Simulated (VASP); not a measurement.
# RbBr (Fm-3m) in VASP: further runs

Aim: see how the results for RbBr move with the level of theory and the settings. Levels: LDA, PBEsol, r2SCAN. Tasks: single point.

All numbers are computed with VASP 6.6.1; they aren't measurements. Logs are shortened: lines on timing, memory, paths and dates and some standing lists are left out, and cuts for length are marked.

## (1) The crystal as given

Symmetry: Fm-3m, No. 225, cubic system. Conventional cell: a = 6.854 Å, b = 6.854 Å, c = 6.854 Å, α = 90.00°, β = 90.00°, γ = 90.00°. Rb (site symmetry m-3m) has 6 Br at 3.43 Å as nearest neighbours. Br (site symmetry m-3m) has 6 Rb at 3.43 Å as nearest neighbours.

## (2) Single point, LDA

INCAR

```
ALGO = Normal
EDIFF = 1E-7
ENCUT = 520
GGA = CA
ISIF = 2
ISMEAR = 0
LASPH = True
LCHARG = False
LREAL = False
LUSENCCL = False
LWAVE = False
NBANDS = 15
NELM = 100
PREC = Accurate
SIGMA = 0.01
```

KPOINTS

```
k-points
0
Gamma
  4 4 4
```

POSCAR

```
RbBr
1.0
    0.0000000000      3.4270000000      3.4270000000
    3.4270000000      0.0000000000      3.4270000000
    3.4270000000      3.4270000000      0.0000000000
Rb Br
1 1
Direct
    0.0000000000      0.0000000000      0.0000000000
    0.5000000000      0.5000000000      0.5000000000
```

Potentials or basis: VASP PAW LDA potentials, release 64 (Rb_sv, Br).

Run with:

```sh
> cat potpaw_LDA.64/Rb_sv/POTCAR potpaw_LDA.64/Br/POTCAR > POTCAR
> mpirun -np 1 vasp_std > vasp.out
```

OUTCAR:

```text
EDIFF = 1E-7
   ENCUT = 520
   GGA = CA
   ISIF = 2
   ISMEAR = 0
   LASPH = True
   LREAL = False
   NELM = 100
   PREC = Accurate

 ion  position               nearest neighbor table
   1  0.000  0.000  0.000-   2 3.43   2 3.43   2 3.43   2 3.43   2 3.43   2 3.43
   2  0.500  0.500  0.500-   1 3.43   1 3.43   1 3.43   1 3.43   1 3.43   1 3.43

  LATTYP: Found a face centered cubic cell.
 ALAT       =     6.8540000000

  Lattice vectors:

 A1 = (   0.0000000000,   3.4270000000,   3.4270000000)
 A2 = (   3.4270000000,   0.0000000000,   3.4270000000)
 A3 = (   3.4270000000,   3.4270000000,   0.0000000000)

Analysis of symmetry for initial positions (statically):
=====================================================================
 Subroutine PRICEL returns:
 Original cell was already a primitive cell.

 Routine SETGRP: Setting up the symmetry group for a
 face centered cubic supercell.

 Subroutine GETGRP returns: Found 48 space group operations
 (whereof 48 operations were pure point group operations)
 out of a pool of 48 trial point group operations.

The static configuration has the point symmetry O_h .

Analysis of symmetry for dynamics (positions and initial velocities):
=====================================================================
 Subroutine PRICEL returns:
 Original cell was already a primitive cell.

 Routine SETGRP: Setting up the symmetry group for a
 face centered cubic supercell.

 Subroutine GETGRP returns: Found 48 space group operations
 (whereof 48 operations were pure point group operations)
 out of a pool of 48 trial point group operations.

The dynamic configuration has the point symmetry O_h .

 Subroutine INISYM returns: Found 48 space group operations
 (whereof 48 operations are pure point group operations),
 and found     1 'primitive' translations

----------------------------------------------------------------------------------------

                                     Primitive cell

  volume of cell :      80.4956

  direct lattice vectors                    reciprocal lattice vectors
     0.000000000  3.427000000  3.427000000    -0.145900204  0.145900204  0.145900204
     3.427000000  0.000000000  3.427000000     0.145900204 -0.145900204  0.145900204
     3.427000000  3.427000000  0.000000000     0.145900204  0.145900204 -0.145900204

  length of vectors
     4.846509878  4.846509878  4.846509878     0.252706567  0.252706567  0.252706567

  position of ions in fractional coordinates (direct lattice)
     0.000000000  0.000000000  0.000000000
     0.500000000  0.500000000  0.500000000

  ion indices of the primitive-cell ions
   primitive index   ion index
                 1           1
                 2           2

----------------------------------------------------------------------------------------

 KPOINTS: k-points

Automatic generation of k-mesh.
 Grid dimensions read from file:
 generate k-points for:    4    4    4

 Generating k-lattice:

  Cartesian coordinates                     Fractional coordinates (reciprocal lattice)
    -0.036475051  0.036475051  0.036475051     0.250000000  0.000000000  0.000000000
     0.036475051 -0.036475051  0.036475051     0.000000000  0.250000000  0.000000000
     0.036475051  0.036475051 -0.036475051     0.000000000  0.000000000  0.250000000

  Length of vectors
     0.063176642  0.063176642  0.063176642

  Shift w.r.t. Gamma in fractional coordinates (k-lattice)
     0.000000000  0.000000000  0.000000000

 Subroutine IBZKPT returns following result:
 ===========================================

 Found      8 irreducible k-points:

 Following reciprocal coordinates:
            Coordinates               Weight
  0.000000  0.000000  0.000000      1.000000
  0.250000  0.000000  0.000000      8.000000
  0.500000  0.000000  0.000000      4.000000
  0.250000  0.250000  0.000000      6.000000
  0.500000  0.250000  0.000000     24.000000
 -0.250000  0.250000  0.000000     12.000000
  0.500000  0.500000  0.000000      3.000000
 -0.250000  0.500000  0.250000      6.000000
   k-points           NKPTS =      8   k-points in BZ     NKDIM =      8   number of bands    NBANDS=     15
   number of dos      NEDOS =    301   number of ions     NIONS =      2
   total plane-waves  NPLWV =  46656
   dimension x,y,z NGX =    36 NGY =   36 NGZ =   36
   dimension x,y,z NGXF=    72 NGYF=   72 NGZF=   72
   ions per type =               1   1
   NGX,Y,Z   is equivalent  to a cutoff of  12.35, 12.35, 12.35 a.u.
   NGXF,Y,Z  is equivalent  to a cutoff of  24.70, 24.70, 24.70 a.u.
 SYSTEM =  unknown system
   PREC   = accura    normal or accurate (medium, high low for compatibility)
   ISTART =      0    job   : 0-new  1-cont  2-samecut
   ICHARG =      2    charge: 1-file 2-atom 10-const
   ISPIN  =      1    spin polarized calculation?
   LNONCOLLINEAR =      F non collinear calculations
   LSORBIT =      F    spin-orbit coupling
   LASPH  =      T    aspherical Exc in radial PAW
   ENCUT  =  520.0 eV  38.22 Ry    6.18 a.u.   9.01  9.01  9.01*2*pi/ulx,y,z
   NELM   =    100;   NELMIN=  2; NELMDL= -5     # of ELM steps
   EDIFF  = 0.1E-06   stopping-criterion for ELM
   LREAL  =      F    real-space projection
   EDIFFG = 0.1E-05   stopping-criterion for IOM
   NSW    =      0    number of steps for IOM
   IBRION =     -1    ionic relax: 0-MD 1-quasi-New 2-CG
   NFREE  =      0    steps in history (QN), initial steepest desc. (CG)
   ISIF   =      2    stress and relaxation
   ISYM   =      2    0-nonsym 1-usesym 2-fastsym
   POTIM  = 0.5000    time-step for ionic-motion
   TEBEG  =    0.0;   TEEND  =   0.0 temperature during run
   PSTRESS=    0.0 pullay stress
   NELECT =      16.0000    total number of electrons
   NUPDOWN=      -1.0000    fix difference up-down
   EMIN   =  10.00;   EMAX   =-10.00  energy-range for DOS
   EFERMI =   0.00;   METHOD = LEGACY
   ISMEAR =     0;   SIGMA  =   0.01  broadening in eV -4-tet -1-fermi 0-gaus
   EFERMI_NEDOS =   21; number of points for ismear=-14 and -15
   IALGO  =     38    algorithm
   IMIX   =      4    mixing-type and parameters
     AMIX     =   0.40;   BMIX     =  1.00
     AMIX_MAG =   1.60;   BMIX_MAG =  1.00
  volume/ion in A,a.u.               =      40.25       271.61
  Fermi-wavevector in a.u.,A,eV,Ry     =   0.955412  1.805467 12.419564  0.912812
  Thomas-Fermi vector in A             =   2.084247
   LORBIT       =      0    0 simple, 1 ext, 2 COOP (PROOUT), +10 PAW based schemes
   GGA     = CA    functional components
   LHFCALC =     F    Hartree Fock is set to
   AEXX    =    0.0000 exact exchange contribution
   IVDW    =     0    specifies the selected vdW correction
   LEPSILON=     F    determine dielectric tensor
   LRPA    =     F    only Hartree local field effects (RPA)
 non-spin polarized calculation
 Gauss-broadening in eV      SIGMA  =   0.01
  energy-cutoff  :      520.00
  volume of cell :       80.50
 maximum number of plane-waves:      2200
   NGX = 17   NGY = 17   NGZ = 17

 number of electron      15.9999999 magnetization

 Free energy of the ion-electron system (eV)
  ---------------------------------------------------
  ext. energy  EPLUGINS =         0.00000000
  ---------------------------------------------------
  free energy    TOTEN  =        -6.69403928 eV

  energy without entropy =       -6.69403928  energy(sigma->0) =       -6.69403928

 E-fermi :  -1.8349     XC(G=0):  -7.7377

 val. band max:       -1.9548053657   @ k =   0.0000   0.0000   0.0000
 cond. band min:       2.0046377073   @ k =   0.0000   0.0000   0.0000
 fundamental gap:      3.9594430730
 Fermi energy:        -1.8348609586

 k-point     1 :       0.0000    0.0000    0.0000
  band No.  band energies     occupation
      1     -26.2260      2.00000
      2     -14.1649      2.00000
      3     -10.3685      2.00000
      4     -10.3685      2.00000
      5     -10.3685      2.00000
      6      -1.9548      2.00000
      7      -1.9548      2.00000
      8      -1.9548      2.00000
      9       2.0046      0.00000
     10       5.0726      0.00000
     11       5.0726      0.00000
     12       5.0726      0.00000
     13       6.0181      0.00000
     14       6.0181      0.00000
     15       8.5992      0.00000

 k-point     2 :       0.2500    0.0000    0.0000
  band No.  band energies     occupation
      1     -26.2209      2.00000
      2     -14.1859      2.00000
      3     -10.3729      2.00000
      4     -10.3729      2.00000
      5     -10.3476      2.00000
      6      -2.5631      2.00000
      7      -2.1510      2.00000
      8      -2.1510      2.00000
      9       3.3108      0.00000
     10       4.9028      0.00000
     11       5.8027      0.00000
     12       5.8027      0.00000
     13       6.8943      0.00000
     14       6.8943      0.00000
     15      10.2013      0.00000

 k-point     3 :       0.5000    0.0000    0.0000
  band No.  band energies     occupation
      1     -26.2158      2.00000
      2     -14.2065      2.00000
      3     -10.3772      2.00000
      4     -10.3772      2.00000
      5     -10.3270      2.00000
      6      -3.0134      2.00000
      7      -2.3300      2.00000
      8      -2.3300      2.00000
      9       4.5086      0.00000
     10       5.4507      0.00000
     11       7.3059      0.00000
     12       7.3059      0.00000
     13       7.9622      0.00000
     14       7.9622      0.00000
     15       8.6536      0.00000
[... 55 lines left out ...]
 k-point     7 :       0.5000    0.5000    0.0000
  band No.  band energies     occupation
      1     -26.2130      2.00000
      2     -14.1094      2.00000
      3     -10.5670      2.00000
      4     -10.4465      2.00000
      5     -10.4465      2.00000
      6      -2.4553      2.00000
      7      -2.1213      2.00000
      8      -2.1213      2.00000
      9       3.3429      0.00000
     10       4.8410      0.00000
     11       6.8680      0.00000
     12       7.0996      0.00000
     13       7.2837      0.00000
     14       8.7296      0.00000
     15       8.7296      0.00000

 k-point     8 :      -0.2500    0.5000    0.2500
  band No.  band energies     occupation
      1     -26.2129      2.00000
      2     -14.1371      2.00000
      3     -10.5068      2.00000
      4     -10.5068      2.00000
      5     -10.3520      2.00000
      6      -2.4783      2.00000
      7      -2.3244      2.00000
      8      -2.3244      2.00000
      9       4.8261      0.00000
     10       4.8261      0.00000
     11       6.0116      0.00000
     12       6.4029      0.00000
     13       8.7734      0.00000
     14       8.8135      0.00000
     15       8.8309      0.00000

------------------------ aborting loop because EDIFF is reached ----------------------------------------

  FORCE on cell =-STRESS in cart. coord.  units (eV):
  Direction    XX          YY          ZZ          XY          YZ          ZX
  --------------------------------------------------------------------------------------
  -------------------------------------------------------------------------------------
  Total       -0.5966928     -0.5966928     -0.5966928     -0.0000000      0.0000000     -0.0000000
  in kB      -11.8765158    -11.8765158    -11.8765158     -0.0000000      0.0000000     -0.0000000
  external PRESSURE =     -11.8765158 kB  Pullay stress =       0.0000000 kB

 VOLUME and BASIS-vectors are now :
 -----------------------------------------------------------------------------
  energy-cutoff  :      520.00
  volume of cell :       80.50
      direct lattice vectors                 reciprocal lattice vectors
     0.000000000  3.427000000  3.427000000    -0.145900204  0.145900204  0.145900204
     3.427000000  0.000000000  3.427000000     0.145900204 -0.145900204  0.145900204
     3.427000000  3.427000000  0.000000000     0.145900204  0.145900204 -0.145900204

 POSITION                                       TOTAL-FORCE (eV/Angst)
 -----------------------------------------------------------------------------------
      0.00000      0.00000      0.00000         0.000000     -0.000000     -0.000000
      3.42700      3.42700      3.42700         0.000000      0.000000      0.000000
 -----------------------------------------------------------------------------------
    total drift:                                0.000000      0.000000      0.000000

  FREE ENERGIE OF THE ION-ELECTRON SYSTEM (eV)
  ---------------------------------------------------
  free  energy   TOTEN  =        -6.6940392761 eV

  energy  without entropy=       -6.6940392761  energy(sigma->0) =       -6.69403928
```

Run time: 14 s. Hardware: 1 × NVIDIA H100 80GB with 1 thread of AMD EPYC 7R13 (Zen 3), shared host; peak memory 1.2 GiB.

What came out:

```
Free energy            : -6.6940 eV
Pressure               : -1.2 GPa
Band gap on the k mesh : 3.96 eV, direct
```

Levels at points of the mesh, in eV from the valence-band top:
| k point | band 4 | band 5 | band 6 | band 7 | band 8 | band 9 | band 10 | band 11 | band 12 | band 13 |
| --- | --- | --- | --- | --- | --- | --- | --- | --- | --- | --- |
| (0.00, 0.00, 0.00) | -8.41 | -8.41 | 0.00 | 0.00 | 0.00 | 3.96 | 7.03 | 7.03 | 7.03 | 7.97 |
| (0.50, 0.00, 0.00) | -8.42 | -8.37 | -1.06 | -0.38 | -0.38 | 6.46 | 7.41 | 9.26 | 9.26 | 9.92 |
| (0.50, 0.50, 0.00) | -8.49 | -8.49 | -0.50 | -0.17 | -0.17 | 5.30 | 6.80 | 8.82 | 9.05 | 9.24 |

## (3) Single point, PBEsol

INCAR

```
  ALGO = Normal
  EDIFF = 1E-6
  ENCUT = 520
  GGA = PS
  ISIF = 2
  ISMEAR = 0
  LASPH = T
  LCHARG = F
  LREAL = F
  LUSENCCL = F
  LWAVE = F
  NBANDS = 15
  NELM = 60
  PREC = Accurate
  SIGMA = 0.01
```

KPOINTS is that of step 2.

POSCAR is that of step 2.

Potentials or basis: VASP PAW PBE potentials, release 64 (Rb_sv, Br).

Run with:

```sh
> cat potpaw_PBE.64/Rb_sv/POTCAR potpaw_PBE.64/Br/POTCAR > POTCAR
> mpirun -np 1 vasp_std > vasp.out
```

Wall time 17 s (1 × NVIDIA H100 80GB with 1 thread of AMD EPYC 7R13 (Zen 3), shared host); peak memory 1.2 GiB.

It converged, with:

```
Free energy            : -6.3551 eV
Pressure               : 0.0 GPa
Band gap on the k mesh : 4.21 eV, direct
```

Levels at points of the mesh, in eV from the valence-band top:
| k point | band 4 | band 5 | band 6 | band 7 | band 8 | band 9 | band 10 | band 11 | band 12 | band 13 |
| --- | --- | --- | --- | --- | --- | --- | --- | --- | --- | --- |
| (0.00, 0.00, 0.00) | -8.44 | -8.44 | 0.00 | 0.00 | 0.00 | 4.21 | 7.20 | 7.20 | 7.20 | 8.09 |
| (0.50, 0.00, 0.00) | -8.45 | -8.40 | -1.02 | -0.36 | -0.36 | 6.67 | 7.61 | 9.43 | 9.43 | 10.07 |
| (0.50, 0.50, 0.00) | -8.52 | -8.52 | -0.49 | -0.16 | -0.16 | 5.50 | 7.02 | 9.05 | 9.15 | 9.37 |

Caveat: the PAW data sets were made with another functional, which shifts forces and pressure a little.

## (4) Single point, r2SCAN

POSCAR is that of step 3.

INCAR.step1

```
SYSTEM = RbBr
ALGO = Normal
EDIFF = 1E-4
ENCUT = 520
GGA = PE
ISMEAR = 0
LASPH = .True.
LCHARG = .False.
LREAL = .False.
LUSENCCL = .False.
LWAVE = .True.
NBANDS = 15
NELM = 80
PREC = Accurate
SIGMA = 0.01
```

INCAR.step2

```
SYSTEM = RbBr
ALGO = Normal
EDIFF = 1E-6
ENCUT = 520
ISIF = 2
ISMEAR = 0
ISTART = 1
LASPH = .True.
LCHARG = .False.
LMIXTAU = .True.
LREAL = .False.
LUSENCCL = .False.
LWAVE = .False.
METAGGA = R2SCAN
NBANDS = 15
NELM = 80
PREC = Accurate
SIGMA = 0.01
```

KPOINTS

```
k-points
0
Gamma
  4 4 4
  0 0 0
```

Run with:

```sh
> cat potpaw_PBE.64/Rb_sv/POTCAR potpaw_PBE.64/Br/POTCAR > POTCAR
> cp INCAR.step1 INCAR
> mpirun -np 1 vasp_std > vasp.out
> cp INCAR.step2 INCAR
> mpirun -np 1 vasp_std > vasp.out
```

Run time: 32 s. Hardware: 1 × NVIDIA H100 80GB with 1 thread of AMD EPYC 7R13 (Zen 3), shared host; peak memory 1.2 GiB.

The run converged. Its results:

```yaml
Free_energy: -31.1515 eV
Pressure: 0.5 GPa
Band_gap_on_the_k_mesh: 4.97 eV, direct
```

Levels at points of the mesh, in eV from the valence-band top:
| k point | band 5 | band 6 | band 7 | band 8 | band 9 | band 10 | band 11 | band 12 |
| --- | --- | --- | --- | --- | --- | --- | --- | --- |
| (0.00, 0.00, 0.00) | -8.68 | 0.00 | 0.00 | 0.00 | 4.97 | 7.88 | 7.88 | 7.88 |
| (0.50, 0.00, 0.00) | -8.63 | -0.97 | -0.35 | -0.35 | 7.29 | 8.28 | 10.22 | 10.22 |
| (0.50, 0.50, 0.00) | -8.75 | -0.48 | -0.16 | -0.16 | 6.06 | 7.95 | 9.72 | 10.05 |

Caveat: the PAW data sets were made with another functional, which shifts forces and pressure a little. r2SCAN opens gaps a little over a GGA but as a rule still falls short of measured ones.

## (5) The runs side by side

```csv
level,potentials or basis,gap on the mesh (eV),pressure (GPa)
LDA,"VASP PAW LDA potentials, release 64 (Rb_sv, Br)",3.96,-1.2
PBEsol,"VASP PAW PBE potentials, release 64 (Rb_sv, Br)",4.21,0.0
r2SCAN,"VASP PAW PBE potentials, release 64 (Rb_sv, Br)",4.97,0.5
```

Alike in all rows: task single point; no spin polarisation; cell as given; k mesh 4 × 4 × 4; cutoff (eV) 520; smearing gaussian 0.01 eV.

Caveats: the PAW data sets were made with another functional, which shifts forces and pressure a little (some runs).

Total energies depend on the potentials used, so only differences within one code and one set of settings carry meaning.
